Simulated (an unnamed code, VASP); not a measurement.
# Cross-check of ZrRu between VASP and the unnamed code, part 2 of 2

Aim: how closely do two programs agree when they are given the same cell, functional and k mesh? The cell is taken from a series of runs on this material, whose earlier steps may have relaxed, scaled, displaced or heated it; both programs get it as it stands.

VASP 6.6.1 and the unnamed code.

So far: Starting point; the unnamed code: zone-centre phonons, PBEsol.

### 3. VASP: zone-centre phonons, PBEsol

Level of this step: PBEsol; plane waves and PAW (Zr_sv, Ru_pv) (VASP).

The same cell, functional, mesh and smearing now go to VASP, with its own data sets.

Lines of VASP's logs that name or quote its potential files are left out.

INCAR

```
SYSTEM = ZrRu
PREC = Accurate
ENCUT = 500
EDIFF = 1E-08
NELM = 120
ISMEAR = 1
SIGMA = 0.2
LREAL = .FALSE.
ALGO = Normal
GGA = PS
NBANDS = 19
LASPH = .TRUE.
LORBIT = 11
LWAVE = .FALSE.
LCHARG = .FALSE.
ISIF = 2
IBRION = 8
GGA_COMPAT = .FALSE.
KPAR = 2
```

POSCAR

```
ZrRu
1.0
    3.2319510486      0.0000000000      0.0000000000
    0.0000000000      3.2319510486      0.0000000000
    0.0000000000      0.0000000000      3.2319510486
Zr Ru
1 1
Direct
    0.5000000000      0.5000000000      0.5000000000
    0.0000000000      0.0000000000      0.0000000000
```

KPOINTS

```
Automatic mesh
0
Gamma
16 16 16
0 0 0
```

Potentials, in the order of the species: Zr_sv and Ru_pv (PBE family, release 64).

On the command line:

```bash
$ mpirun -np 2 vasp_std
```

Numbers of over 12 decimals in the logs are rounded to 6 here.

The log of the run:

```text
[banner, memory and clock lines left out]
running    2 mpi-ranks, on    1 nodes
 distrk:  each k-point on    1 cores,    2 groups
 distr:  one band on    1 cores,    1 groups

 POSCAR found type information on POSCAR ZrRu
 POSCAR found :  2 types and       2 ions
|                                                                             |
|               ----> ADVICE to this user running VASP <----                  |
|                                                                             |
|     You enforced a specific xc type in the INCAR file but a different       |
|     [... a line on the potential file left out ...]
|     I HOPE YOU KNOW WHAT YOU ARE DOING!                                     |
|                                                                             |

 LDA part: xc-table for (Slater+PW92), standard interpolation
 POSCAR, INCAR and KPOINTS ok, starting setup
 FFT: planning ... GRIDC
 FFT: planning ... GRID_SOFT
 FFT: planning ... GRID
 WAVECAR not read
 entering main loop
       N       E                     dE             d eps       ncg     rms          rms(c)
DAV:   1     0.248191271425E+03    0.24819E+03   -0.14853E+04  6278   0.137E+03
DAV:   2    -0.100691699249E+02   -0.25826E+03   -0.25320E+03  6880   0.418E+02
DAV:   3    -0.213036359589E+02   -0.11234E+02   -0.11119E+02 10625   0.751E+01
DAV:   4    -0.215501649726E+02   -0.24653E+00   -0.24610E+00  7313   0.863E+00
DAV:   5    -0.215560501958E+02   -0.58852E-02   -0.58849E-02  8785   0.101E+00    0.188E+01
DAV:   6    -0.207138810267E+02    0.84217E+00   -0.19967E+00  6645   0.118E+01    0.710E+00
DAV:   7    -0.206657588320E+02    0.48122E-01   -0.19198E+00  7106   0.688E+00    0.395E+00
DAV:   8    -0.205236621233E+02    0.14210E+00   -0.84356E-01  6449   0.518E+00    0.102E+00
DAV:   9    -0.205253330260E+02   -0.16709E-02   -0.19819E-02  7021   0.133E+00    0.134E-01
DAV:  10    -0.205251658098E+02    0.16722E-03   -0.62639E-04  7265   0.222E-01    0.323E-02
DAV:  11    -0.205251681755E+02   -0.23657E-05   -0.68537E-05  9090   0.634E-02    0.156E-02
DAV:  12    -0.205251683680E+02   -0.19256E-06   -0.74284E-06  8051   0.206E-02    0.491E-03
DAV:  13    -0.205251679891E+02    0.37888E-06   -0.52171E-07  7634   0.586E-03    0.237E-03
DAV:  14    -0.205251678729E+02    0.11626E-06   -0.46656E-08  7298   0.175E-03    0.668E-04
DAV:  15    -0.205251678635E+02    0.94233E-08   -0.34066E-09  3456   0.537E-04
   1 F= -.20525168E+02 E0= -.20525618E+02  d E =0.135017E-02
 Linear response reoptimize wavefunctions to high precision
DAV:   1    -0.205251678668E+02   -0.33260E-08   -0.81444E-10  3764   0.222E-04
DAV:   2    -0.205251678668E+02   -0.49113E-10   -0.23920E-10  3330   0.979E-05
 Linear response DOF=           2
 Linear response progress:
  Degree of freedom:   1/  2
       N       E                     dE             d eps       ncg     rms          rms(c)
RMM:   1    -0.718446069070E+00   -0.71845E+00    0.33603E+00 17524   0.129E+01
RMM:   2    -0.655050739175E+00    0.63395E-01   -0.21328E-01 23384   0.243E+00    0.260E-01
RMM:   3    -0.657433991056E+00   -0.23833E-02   -0.36779E-02 26589   0.739E-01    0.895E-02
RMM:   4    -0.660291727843E+00   -0.28577E-02   -0.67343E-03 30345   0.263E-01    0.299E-02
RMM:   5    -0.660560558299E+00   -0.26883E-03   -0.86463E-04 32625   0.865E-02    0.219E-02
RMM:   6    -0.660491740772E+00    0.68818E-04   -0.86634E-05 31295   0.333E-02    0.153E-02
RMM:   7    -0.660314208137E+00    0.17753E-03   -0.18457E-05 30317   0.203E-02    0.264E-03
RMM:   8    -0.660334662649E+00   -0.20455E-04   -0.79705E-06 33451   0.938E-03    0.861E-04
RMM:   9    -0.660330258717E+00    0.44039E-05   -0.41162E-06 34996   0.467E-03    0.496E-04
RMM:  10    -0.660330669426E+00   -0.41071E-06   -0.35644E-06 36222   0.270E-03    0.244E-04
RMM:  11    -0.660332105087E+00   -0.14357E-05   -0.29410E-06 33661   0.191E-03    0.106E-04
RMM:  12    -0.660333110344E+00   -0.10053E-05   -0.22703E-06 34104   0.140E-03    0.562E-05
RMM:  13    -0.660333444557E+00   -0.33421E-06   -0.17906E-06 37020   0.106E-03    0.680E-05
RMM:  14    -0.660332872890E+00    0.57167E-06   -0.13563E-06 34559   0.856E-04    0.502E-05
[...]
RMM:  20    -0.660335504693E+00   -0.30693E-06   -0.33830E-07 33006   0.362E-04    0.821E-06
RMM:  21    -0.660335815690E+00   -0.31100E-06   -0.26992E-07 32753   0.323E-04    0.213E-06
RMM:  22    -0.660335885237E+00   -0.69547E-07   -0.21147E-07 33026   0.284E-04    0.815E-07
RMM:  23    -0.660335866449E+00    0.18787E-07   -0.15906E-07 26954   0.253E-04    0.342E-06
RMM:  24    -0.660335889515E+00   -0.23065E-07   -0.12538E-07 23626   0.228E-04    0.504E-06
RMM:  25    -0.660335874534E+00    0.14981E-07   -0.88861E-08 19663   0.207E-04    0.756E-06
RMM:  26    -0.660335890636E+00   -0.16102E-07   -0.63939E-08 18307   0.188E-04    0.890E-06
RMM:  27    -0.660335894728E+00   -0.40926E-08   -0.39373E-08 15998   0.172E-04    0.103E-05
 first order change of Fermi-energy  -0.13613E-02
 force on displaced ion       1 direction 1 :  -6.516   0.000  -0.000
 Linear response progress:
  Degree of freedom:   2/  2
       N       E                     dE             d eps       ncg     rms          rms(c)
RMM:   1    -0.554934285152E+00   -0.55493E+00    0.35872E+00 16926   0.494E+01
RMM:   2    -0.663809173069E+00   -0.10887E+00   -0.14294E-01 23735   0.252E+00    0.203E-01
RMM:   3    -0.663277635406E+00    0.53154E-03   -0.63775E-03 27509   0.422E-01    0.114E-01
RMM:   4    -0.663017616856E+00    0.26002E-03   -0.93182E-04 28958   0.167E-01    0.358E-02
RMM:   5    -0.662943807839E+00    0.73809E-04   -0.18322E-04 32232   0.569E-02    0.171E-02
RMM:   6    -0.662930709191E+00    0.13099E-04   -0.49485E-05 29004   0.240E-02    0.105E-02
RMM:   7    -0.662909220078E+00    0.21489E-04   -0.20926E-05 29329   0.149E-02    0.176E-03
RMM:   8    -0.662908004342E+00    0.12157E-05   -0.91136E-06 32661   0.650E-03    0.938E-04
RMM:   9    -0.662907741847E+00    0.26250E-06   -0.51575E-06 32556   0.343E-03    0.225E-04
RMM:  10    -0.662908934551E+00   -0.11927E-05   -0.36773E-06 32309   0.203E-03    0.137E-04
RMM:  11    -0.662909753429E+00   -0.81888E-06   -0.25535E-06 33763   0.135E-03    0.473E-05
RMM:  12    -0.662910047603E+00   -0.29417E-06   -0.17811E-06 32974   0.962E-04    0.261E-05
RMM:  13    -0.662909927247E+00    0.12036E-06   -0.12571E-06 34948   0.691E-04    0.268E-05
RMM:  14    -0.662909967771E+00   -0.40525E-07   -0.87200E-07 30765   0.540E-04    0.134E-05
RMM:  15    -0.662910067967E+00   -0.10020E-06   -0.62593E-07 29491   0.444E-04    0.225E-05
RMM:  16    -0.662910042731E+00    0.25236E-07   -0.46338E-07 28249   0.352E-04    0.224E-05
RMM:  17    -0.662910071866E+00   -0.29135E-07   -0.35183E-07 30543   0.268E-04    0.167E-05
RMM:  18    -0.662910085123E+00   -0.13257E-07   -0.26336E-07 34117   0.211E-04    0.200E-05
 first order change of Fermi-energy   0.16422E-02
 force on displaced ion       2 direction 1 :  -6.535  -0.000   0.000
 Linear response finished
```

Hardware: 2 MPI ranks of Intel Xeon Platinum 8375C at 2.90GHz (Ice Lake), shared host.

From OUTCAR (step 3):

```text
ion  position               nearest neighbor table
   1  0.500  0.500  0.500-   2 2.80   2 2.80   2 2.80   2 2.80   2 2.80   2 2.80   2 2.80   2 2.80

  LATTYP: Found a simple cubic cell.
 ALAT       =     3.2319510486

 Subroutine GETGRP returns: Found 48 space group operations
 (whereof 48 operations were pure point group operations)

The static configuration has the point symmetry O_h .

 Found    165 irreducible k-points:

   k-points           NKPTS =    165   k-points in BZ     NKDIM =    165   number of bands    NBANDS=     19

   dimension x,y,z NGX =    24 NGY =   24 NGZ =   24
   dimension x,y,z NGXF=    48 NGYF=   48 NGZF=   48

   ENCUT  =  500.0 eV  36.75 Ry    6.06 a.u.   5.89  5.89  5.89*2*pi/ulx,y,z

   NELECT =      26.0000    total number of electrons

 k-points in reciprocal lattice and weights: Automatic mesh
   0.00000000  0.00000000  0.00000000       0.000
   0.06250000  0.00000000  0.00000000       0.001
   0.12500000  0.00000000  0.00000000       0.001
   0.18750000  0.00000000  0.00000000       0.001
   0.25000000  0.00000000  0.00000000       0.001
   0.31250000  0.00000000  0.00000000       0.001
   0.37500000  0.00000000  0.00000000       0.001
   0.43750000  0.00000000  0.00000000       0.001
   0.50000000  0.00000000  0.00000000       0.001
[...]
0.50000000  0.50000000  0.43750000       0.001
   0.50000000  0.50000000  0.50000000       0.000

 average (electrostatic) potential at core
       1 -71.8778       2 -68.0015

  Total        0.0167853      0.0167853      0.0167853      0.0000000      0.0000000     -0.0000000
  in kB        0.7966097      0.7966097      0.7966097      0.0000000      0.0000000     -0.0000000
  external PRESSURE =       0.7966097 kB  Pullay stress =       0.0000000 kB

  energy-cutoff  :      500.00
  volume of cell :       33.76
      direct lattice vectors                 reciprocal lattice vectors
     3.231951049  0.000000000  0.000000000     0.309410627  0.000000000  0.000000000
     0.000000000  3.231951049  0.000000000     0.000000000  0.309410627  0.000000000
     0.000000000  0.000000000  3.231951049     0.000000000  0.000000000  0.309410627

 POSITION                                       TOTAL-FORCE (eV/Angst)
 -----------------------------------------------------------------------------------
      1.61598      1.61598      1.61598         0.000000      0.000000      0.000000
      0.00000      0.00000      0.00000         0.000000      0.000000      0.000000
 -----------------------------------------------------------------------------------
    total drift:                                0.000000      0.000000     -0.000000

 Eigenvectors and eigenvalues of the dynamical matrix
 ----------------------------------------------------

   1 f  =    5.767206 THz    36.236423 2PiTHz  192.373279 cm-1    23.851236 meV
             X         Y         Z           dx          dy          dz
      1.615976  1.615976  1.615976     0.724473   -0.000000   -0.000000
      0.000000  0.000000  0.000000    -0.689304    0.000000    0.000000

   2 f  =    5.767206 THz    36.236423 2PiTHz  192.373279 cm-1    23.851236 meV
             X         Y         Z           dx          dy          dz
      1.615976  1.615976  1.615976    -0.000000   -0.724473   -0.000000
      0.000000  0.000000  0.000000     0.000000    0.689304    0.000000

   3 f  =    5.767206 THz    36.236423 2PiTHz  192.373279 cm-1    23.851236 meV
             X         Y         Z           dx          dy          dz
      1.615976  1.615976  1.615976     0.000000   -0.000000    0.724473
      0.000000  0.000000  0.000000    -0.000000   -0.000000   -0.689304

   4 f/i=    0.004279 THz     0.026885 2PiTHz    0.142729 cm-1     0.017696 meV
             X         Y         Z           dx          dy          dz
      1.615976  1.615976  1.615976    -0.615448   -0.102245   -0.293102
      0.000000  0.000000  0.000000    -0.646849   -0.107461   -0.308056

   5 f/i=    0.004279 THz     0.026885 2PiTHz    0.142729 cm-1     0.017696 meV
             X         Y         Z           dx          dy          dz
      1.615976  1.615976  1.615976    -0.046334    0.673807   -0.137758
      0.000000  0.000000  0.000000    -0.048698    0.708185   -0.144786

   6 f/i=    0.004279 THz     0.026885 2PiTHz    0.142729 cm-1     0.017696 meV
             X         Y         Z           dx          dy          dz
      1.615976  1.615976  1.615976     0.306946   -0.103296   -0.608485
      0.000000  0.000000  0.000000     0.322607   -0.108566   -0.639530

 ELASTIC MODULI CONTR FROM IONIC RELAXATION (kBar)
 Direction    XX          YY          ZZ          XY          YZ          ZX
 --------------------------------------------------------------------------------
 XX           0.0000      0.0000      0.0000      0.0000      0.0000      0.0000
 YY           0.0000      0.0000      0.0000      0.0000      0.0000      0.0000
 ZZ           0.0000      0.0000      0.0000      0.0000      0.0000      0.0000
 XY           0.0000      0.0000      0.0000      0.0000      0.0000      0.0000
 YZ           0.0000      0.0000      0.0000      0.0000      0.0000      0.0000
 ZX           0.0000      0.0000      0.0000      0.0000      0.0000      0.0000
 --------------------------------------------------------------------------------
```

### 4. Comparison

Known differences besides the potentials themselves: the data sets hold 28 valence electrons in the unnamed code (on its PAW soft_1 files) and 26 in VASP; the cutoff is 420 eV in the unnamed code and 500 eV in VASP; the unnamed code makes its cores anew for this functional, VASP keeps those of its PBE data sets. Total energies have different zeros and are not compared.

Compared:

```csv
quantity,unnamed code,VASP,difference
optical mode 1 to 3 (cm⁻¹),191.0,192.4,-0.71 %
```

Modes are paired by rising frequency, not by their patterns, so a pair may set unlike modes beside each other; they are those without the splitting of longitudinal modes.

### 5. Outcome

```yaml
r_m_s_difference_of_the_optical_zone_centre_modes_each_program_s_sorted_by_frequency_zone_centre_phonons_pbesol: 1.4 cm⁻¹
difference_in_optical_mode_1_to_3_zone_centre_phonons_pbesol: -0.7 %
```

In words: The r.m.s. difference of the optical zone-centre modes, each program's sorted by frequency is 1.4 cm⁻¹ (zone-centre phonons, PBEsol). The data sets hold unlike numbers of valence electrons (28 in the unnamed code and 26 in VASP), so part of the differences may come from the potentials. Among the rows given in per cent, the largest difference of the zone-centre phonons, PBEsol pair is in optical mode 1 to 3, -0.7 %. How closely two codes agree says nothing of how well the functional describes the real material.

[Lines on the potential files, build, host, timing and source positions are cut from VASP's logs without a mark.]

[Logs are printed without paths, hosts, clocks, repeated set-up lines and the standing remarks that a program may print on its own settings, such as how far it seeks lower states.]

[Hosts, paths, dates, database ids (printed as entryN), source tags and the programs' standing remarks are cut or masked in the printed files.]

[VASP runs that did not converge can be left out without a line of their own.]
